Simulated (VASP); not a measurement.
# ScB15N16 (a cell with a defect) in VASP: further runs, part 2 of 2

VASP 6.6.1.

## Step 3: Relaxation of the atoms, PBE, collinear spin

The input, INCAR:

```
SYSTEM = ScB15N16
PREC = Accurate
ENCUT = 520
EDIFF = 1E-7
ISMEAR = 0
SIGMA = 0.01
LREAL = Auto
LASPH = .TRUE.
NELM = 200
ALGO = Normal
ISIF = 2
LWAVE = .FALSE.
LCHARG = .FALSE.
ISPIN = 2
MAGMOM = 0 0 0 0 0 0 0 0 0 0 0 0 0 0 0.01 0.07 0.01 0 0.04 0.05 0 0.01 0.17 0.04 0.04 0.17 0.01 0 0.05 0.04 0 0.01
LORBIT = 11
NUPDOWN = 1.0
LMAXMIX = 4
GGA = PE
IBRION = 2
NSW = 100
EDIFFG = -0.03
NELECT = 135.0
GGA_COMPAT = .FALSE.
NELMIN = 4
```

The input, KPOINTS:

```
Automatic mesh
0
Gamma
  1 1 1
  0.25 0.25 0.25
```

The input, POSCAR:

```
ScB15N16
1.0
   -3.6241103800      3.6241103800     -3.6241103800
    3.6241103800      3.6241103800      3.6241103800
    3.6241103800     -3.6241103800     -3.6241103800
B Sc N
15 1 16
Direct
    0.0000000000      0.0000000000      0.0000000000
    0.0000000000      0.2500000000      0.7500000000
    0.0000000000      0.5000000000      0.5000000000
    0.0000000000      0.7500000000      0.2500000000
    0.2500000000      0.0000000000      0.7500000000
    0.2500000000      0.5000000000      0.2500000000
    0.2500000000      0.7500000000      0.0000000000
    0.5000000000      0.0000000000      0.5000000000
    0.5000000000      0.2500000000      0.2500000000
    0.5000000000      0.5000000000      0.0000000000
    0.5000000000      0.7500000000      0.7500000000
    0.7500000000      0.0000000000      0.2500000000
    0.7500000000      0.2500000000      0.0000000000
    0.7500000000      0.5000000000      0.7500000000
    0.7500000000      0.7500000000      0.5000000000
    0.2500000000      0.2500000000      0.5000000000
    0.0000000000      0.0000000000      0.2500000000
    0.0000000000      0.2500000000      0.0000000000
    0.0000000000      0.5000000000      0.7500000000
    0.0000000000      0.7500000000      0.5000000000
    0.2500000000      0.0000000000      0.0000000000
    0.2500000000      0.2500000000      0.7500000000
    0.2500000000      0.5000000000      0.5000000000
    0.2500000000      0.7500000000      0.2500000000
    0.5000000000      0.0000000000      0.7500000000
    0.5000000000      0.2500000000      0.5000000000
    0.5000000000      0.5000000000      0.2500000000
    0.5000000000      0.7500000000      0.0000000000
    0.7500000000      0.0000000000      0.5000000000
    0.7500000000      0.2500000000      0.2500000000
    0.7500000000      0.5000000000      0.0000000000
    0.7500000000      0.7500000000      0.7500000000
```

Potentials or basis: VASP PAW PBE potentials, release 64 (B, Sc_sv, N).

Run with:

```
cat potpaw_PBE.64/B/POTCAR potpaw_PBE.64/Sc_sv/POTCAR potpaw_PBE.64/N/POTCAR > POTCAR
mpirun -np 1 vasp_std > vasp.out
```

OUTCAR:

```text
SYSTEM = ScB15N16
   PREC = Accurate
   ENCUT = 520
   EDIFF = 1E-7
   ISMEAR = 0
   LREAL = Auto
   LASPH = .TRUE.
   NELM = 200
   ISIF = 2
   ISPIN = 2
   LORBIT = 11
   NUPDOWN = 1.0
   GGA = PE
   IBRION = 2
   NSW = 100
   EDIFFG = -0.03
   NELECT = 135.0
   NELMIN = 4

 ion  position               nearest neighbor table
   1  0.000  0.000  0.000-  17 1.57  18 1.57  21 1.57  32 1.57  16 2.56
   2  0.000  0.250  0.750-  18 1.57  19 1.57  22 1.57  29 1.57  16 2.56
   3  0.000  0.500  0.500-  19 1.57  20 1.57  23 1.57  30 1.57  16 2.56
   4  0.000  0.750  0.250-  17 1.57  20 1.57  24 1.57  31 1.57  16 2.56
   5  0.250  0.000  0.750-  20 1.57  21 1.57  22 1.57  25 1.57  16 2.56
   6  0.250  0.500  0.250-  18 1.57  23 1.57  24 1.57  27 1.57  16 2.56
   7  0.250  0.750  0.000-  19 1.57  21 1.57  24 1.57  28 1.57
   8  0.500  0.000  0.500-  24 1.57  25 1.57  26 1.57  29 1.57  16 2.56
   9  0.500  0.250  0.250-  21 1.57  26 1.57  27 1.57  30 1.57  16 2.56
  10  0.500  0.500  0.000-  22 1.57  27 1.57  28 1.57  31 1.57  16 2.56
  11  0.500  0.750  0.750-  23 1.57  25 1.57  28 1.57  32 1.57  16 2.56
  12  0.750  0.000  0.250-  17 1.57  28 1.57  29 1.57  30 1.57  16 2.56
  13  0.750  0.250  0.000-  18 1.57  25 1.57  30 1.57  31 1.57
  14  0.750  0.500  0.750-  19 1.57  26 1.57  31 1.57  32 1.57  16 2.56
  15  0.750  0.750  0.500-  20 1.57  27 1.57  29 1.57  32 1.57
  16  0.250  0.250  0.500-  17 1.57  22 1.57  23 1.57  26 1.57   8 2.56   9 2.56  10 2.56  11 2.56
[... 687 lines left out ...]
     79      15.1714      0.00000
 Fermi energy:         7.3697142624

 spin component 2

 k-point     1 :       0.2500    0.2500    0.2500
  band No.  band energies     occupation
      1     -39.3284      1.00000
      2     -18.4892      1.00000
      3     -18.4752      1.00000
      4     -18.4726      1.00000
      5     -11.1169      1.00000
      6     -11.1125      1.00000
[... 71 lines left out ...]
     78      15.2006      0.00000
     79      15.2028      0.00000
 [bands above 79 left out]

------------------------ aborting loop because EDIFF is reached ----------------------------------------

  FORCE on cell =-STRESS in cart. coord.  units (eV):
  Direction    XX          YY          ZZ          XY          YZ          ZX
  --------------------------------------------------------------------------------------
  -------------------------------------------------------------------------------------
  Total       20.5459027     20.2242097     20.5459027      0.0000000      0.0000000     -0.0070695
  in kB      172.8906748    170.1836762    172.8906748      0.0000000      0.0000000     -0.0594886
  external PRESSURE =     171.9883420 kB  Pullay stress =       0.0000000 kB
[... 47 lines left out ...]
  FREE ENERGIE OF THE ION-ELECTRON SYSTEM (eV)
  ---------------------------------------------------
  free  energy   TOTEN  =      -279.2584659903 eV

  energy  without entropy=     -279.2528255134  energy(sigma->0) =     -279.25564575

 reached required accuracy - stopping structural energy minimisation

 total charge

# of ion       s       p       d       tot
------------------------------------------
    1        0.675   1.381   0.000   2.056
    2        0.673   1.377   0.000   2.051
    3        0.675   1.382   0.000   2.057
    4        0.673   1.377   0.000   2.051
    5        0.673   1.377   0.000   2.051
    6        0.673   1.377   0.000   2.051
[... 24 lines left out ...]
   31        1.214   2.755   0.000   3.968
   32        1.215   2.750   0.000   3.964
--------------------------------------------------
tot         32.076  71.482   1.729 105.287

 magnetization (x)

# of ion       s       p       d       tot
------------------------------------------
    1       -0.001   0.001   0.000   0.001
    2       -0.001  -0.000   0.000  -0.001
    3       -0.001   0.001   0.000   0.001
    4       -0.001  -0.000   0.000  -0.001
    5       -0.001  -0.000   0.000  -0.001
    6       -0.001  -0.000   0.000  -0.001
[... 24 lines left out ...]
   31        0.001   0.023   0.000   0.024
   32        0.001   0.029   0.000   0.030
--------------------------------------------------
tot          0.019   0.721   0.145   0.885
```

CONTCAR:

```text
ScB15N16
   1.00000000000000
    -3.6241103799999999    3.6241103799999999   -3.6241103799999999
     3.6241103799999999    3.6241103799999999    3.6241103799999999
     3.6241103799999999   -3.6241103799999999   -3.6241103799999999
  B               Sc              N
    15     1    16
Direct
     0.9903385652553108    0.9903385652553108    0.9882437452210256
     0.9993994907624811    0.2506559448360328    0.7597784432025402
     0.9978690387470111    0.5096368335974735    0.5000000000000000
     0.9908775016334928    0.7396210475599411    0.2402215567974599
     0.2506559448360328    0.9993994907624811    0.7597784432025402
     0.2493238445228832    0.5090717043242794    0.2487027610549508
[... 24 lines left out ...]
     0.7446678355685362    0.4912287928525614    0.9949825565861375
     0.7433824740204503    0.7433824740204503    0.7401071208424528

  0.00000000E+00  0.00000000E+00  0.00000000E+00
  0.00000000E+00  0.00000000E+00  0.00000000E+00
  0.00000000E+00  0.00000000E+00  0.00000000E+00
  0.00000000E+00  0.00000000E+00  0.00000000E+00
  0.00000000E+00  0.00000000E+00  0.00000000E+00
  0.00000000E+00  0.00000000E+00  0.00000000E+00
[... 24 lines left out ...]
  0.00000000E+00  0.00000000E+00  0.00000000E+00
  0.00000000E+00  0.00000000E+00  0.00000000E+00
```

Run time: 18 min. Hardware: 1 thread of AMD EPYC 7R13 (Zen 3), shared host; peak memory 0.41 GiB.

What came out:

- Free energy: -279.2585 eV
- Largest force after relaxing: 0.017 eV/Å
- Net moment: 1.00 μB per cell
- Site moments: B +0.00, -0.00, +0.01 (each value once); Sc +0.17; N +0.09, +0.02, +0.03, +0.10 (each value once) μB
- Valence electrons inside the program's atomic spheres: B 2.06, 2.05, 2.12 (each value once); Sc 10.48; N 4.05, 3.97, 3.96 (each value once)

Forces in eV/Å, atoms in the order of the input:
```
B   -0.008  0.007  0.008
B    0.003  0.009 -0.003
B    0.009 -0.011  0.009
B   -0.003  0.009  0.003
B    0.003  0.009 -0.003
B   -0.001 -0.011  0.004
B    0.000  0.000  0.000
B   -0.009 -0.011 -0.009
B   -0.004 -0.011  0.001
B    0.008  0.007 -0.008
B    0.004 -0.011 -0.001
B   -0.003  0.009  0.003
B    0.000  0.000  0.000
B    0.001 -0.011 -0.004
B    0.000 -0.003  0.000
Sc   0.000  0.010  0.000
N    0.003  0.008 -0.003
N   -0.011  0.005  0.007
N    0.006 -0.005  0.012
N    0.009  0.006  0.009
N   -0.007  0.005  0.011
N   -0.003  0.008  0.003
N    0.007 -0.004  0.007
N   -0.006 -0.005 -0.012
N   -0.012 -0.005 -0.006
N   -0.007 -0.004 -0.007
N    0.009 -0.006 -0.009
N    0.007  0.005 -0.011
N   -0.009  0.006 -0.009
N    0.012 -0.005  0.006
N    0.011  0.005 -0.007
N   -0.009 -0.006  0.009
```

Final structure:
```cif
data_structure
_symmetry_space_group_name_H-M 'P 1'
_symmetry_Int_Tables_number 1
_cell_length_a 6.2771
_cell_length_b 6.2771
_cell_length_c 6.2771
_cell_angle_alpha 109.471
_cell_angle_beta 109.471
_cell_angle_gamma 109.471
_cell_volume 190.40
loop_
_atom_site_label
_atom_site_type_symbol
_atom_site_fract_x
_atom_site_fract_y
_atom_site_fract_z
_atom_site_occupancy
B1 B 0.99034 0.99034 0.98824 1
B2 B 0.99940 0.25066 0.75978 1
B3 B 0.99787 0.50964 0.50000 1
B4 B 0.99088 0.73962 0.24022 1
B5 B 0.25066 0.99940 0.75978 1
B6 B 0.24932 0.50907 0.24870 1
B7 B 0.25000 0.75000 0.00000 1
B8 B 0.50964 0.99787 0.50000 1
B9 B 0.50907 0.24932 0.24870 1
B10 B 0.50209 0.50209 0.01176 1
B11 B 0.50062 0.76037 0.75130 1
B12 B 0.73962 0.99088 0.24022 1
B13 B 0.75000 0.25000 0.00000 1
B14 B 0.76037 0.50062 0.75130 1
B15 B 0.74998 0.74998 0.50000 1
Sc1 Sc 0.25005 0.25005 0.50000 1
N1 N 0.94746 0.94746 0.19551 1
N2 N 0.99625 0.24969 0.00502 1
N3 N 0.00877 0.50374 0.75342 1
N4 N 0.99673 0.75663 0.50000 1
N5 N 0.24969 0.99625 0.00502 1
N6 N 0.25195 0.25195 0.80449 1
N7 N 0.24801 0.55264 0.50000 1
N8 N 0.25032 0.75534 0.24658 1
N9 N 0.50374 0.00877 0.75342 1
N10 N 0.55264 0.24801 0.50000 1
N11 N 0.50328 0.50328 0.25989 1
N12 N 0.49123 0.74467 0.99498 1
N13 N 0.75663 0.99673 0.50000 1
N14 N 0.75534 0.25032 0.24658 1
N15 N 0.74467 0.49123 0.99498 1
N16 N 0.74338 0.74338 0.74011 1
```

Caveat: the k points lie up to 1.23 Å⁻¹ apart; the cell carries a net charge on a neutralising background, which shifts energy and pressure; the cell is charged against a uniform background, so pressure and absolute levels hang on convention; the total moment is fixed, so each spin has its own Fermi level.
